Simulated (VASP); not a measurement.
Write the native input for VASP 6.6.1 that does the following.

```yaml
Task: single point
Functional: r2SCAN
Potentials_or_basis: VASP PAW PBE potentials, release 64 (Y_sv, Cu)
Cutoff: 520 eV
k_mesh: 12 × 12 × 12
Occupations: fermi-dirac, width 0.1 eV
Spin: no spin polarisation
Dipole_correction: no
Further_INCAR_settings: ALGO = Normal; EDIFF = 1e-06; NBANDS = 18
```

YCu:

```
Y Cu
1.0
     3.46348    0.00000    0.00000
     0.00000    3.46348    0.00000
     0.00000    0.00000    3.46348
Y Cu
1 1
Cartesian
  0.0000 0.0000 0.0000
  1.7317 1.7317 1.7317
```

The input as run:

POSCAR

```
YCu
1.0
    3.4634767875      0.0000000000      0.0000000000
    0.0000000000      3.4634767875      0.0000000000
    0.0000000000      0.0000000000      3.4634767875
Y Cu
1 1
Direct
    0.0000000000      0.0000000000      0.0000000000
    0.5000000000      0.5000000000      0.5000000000
```

INCAR.step1

```
SYSTEM = YCu
PREC     = Accurate       ! precision mode
ENCUT    = 520            ! plane-wave cutoff, eV
ISMEAR   = -1             ! smearing method
SIGMA    = 0.1            ! smearing width, eV
LREAL    = .FALSE.        ! projectors in reciprocal space
LASPH    = .TRUE.         ! aspherical terms in the spheres
NELM     = 100            ! most SCF steps
NBANDS   = 18             ! bands
GGA      = PE             ! functional
ALGO     = Normal         ! electronic algorithm
EDIFF    = 1E-4           ! SCF threshold, eV
LWAVE    = .TRUE.         ! write WAVECAR
LCHARG   = .FALSE.        ! write CHGCAR
```

INCAR.step2

```
SYSTEM = YCu
PREC     = Accurate       ! precision mode
ENCUT    = 520            ! plane-wave cutoff, eV
EDIFF    = 1E-6           ! SCF threshold, eV
ISMEAR   = -1             ! smearing method
SIGMA    = 0.1            ! smearing width, eV
LREAL    = .FALSE.        ! projectors in reciprocal space
LASPH    = .TRUE.         ! aspherical terms in the spheres
NELM     = 100            ! most SCF steps
ALGO     = Normal         ! electronic algorithm
ISIF     = 2              ! what is computed and relaxed
LWAVE    = .FALSE.        ! write WAVECAR
LCHARG   = .TRUE.         ! write CHGCAR
METAGGA  = R2SCAN         ! meta-GGA
LMIXTAU  = .TRUE.       
LELF     = .TRUE.         ! ELF
LVHAR    = .TRUE.       
NBANDS   = 18             ! bands
ISTART   = 1
```

KPOINTS

```
regular mesh
0
G
  12 12 12
  0 0 0
```

Potentials or basis: VASP PAW PBE potentials, release 64 (Y_sv, Cu).

The run is started by

```sh
$ cat potpaw_PBE.64/Y_sv/POTCAR potpaw_PBE.64/Cu/POTCAR > POTCAR
$ cp INCAR.step1 INCAR
$ mpirun -np 1 vasp_std > vasp.out
$ cp INCAR.step2 INCAR
$ mpirun -np 1 vasp_std > vasp.out
```

Results of the run:

```
Pressure               : 0.1 GPa
Band gap on the k mesh : zero (bands 11 and 12 overlap by 2.50 eV)
```

Caveat: the PAW data sets were made with another functional, which shifts forces and pressure a little.

Run time: 3.3 min on 1 thread of Intel(R) Xeon(R) Platinum 8488C (Sapphire Rapids), with other jobs on the host, peak memory 0.23 GiB.
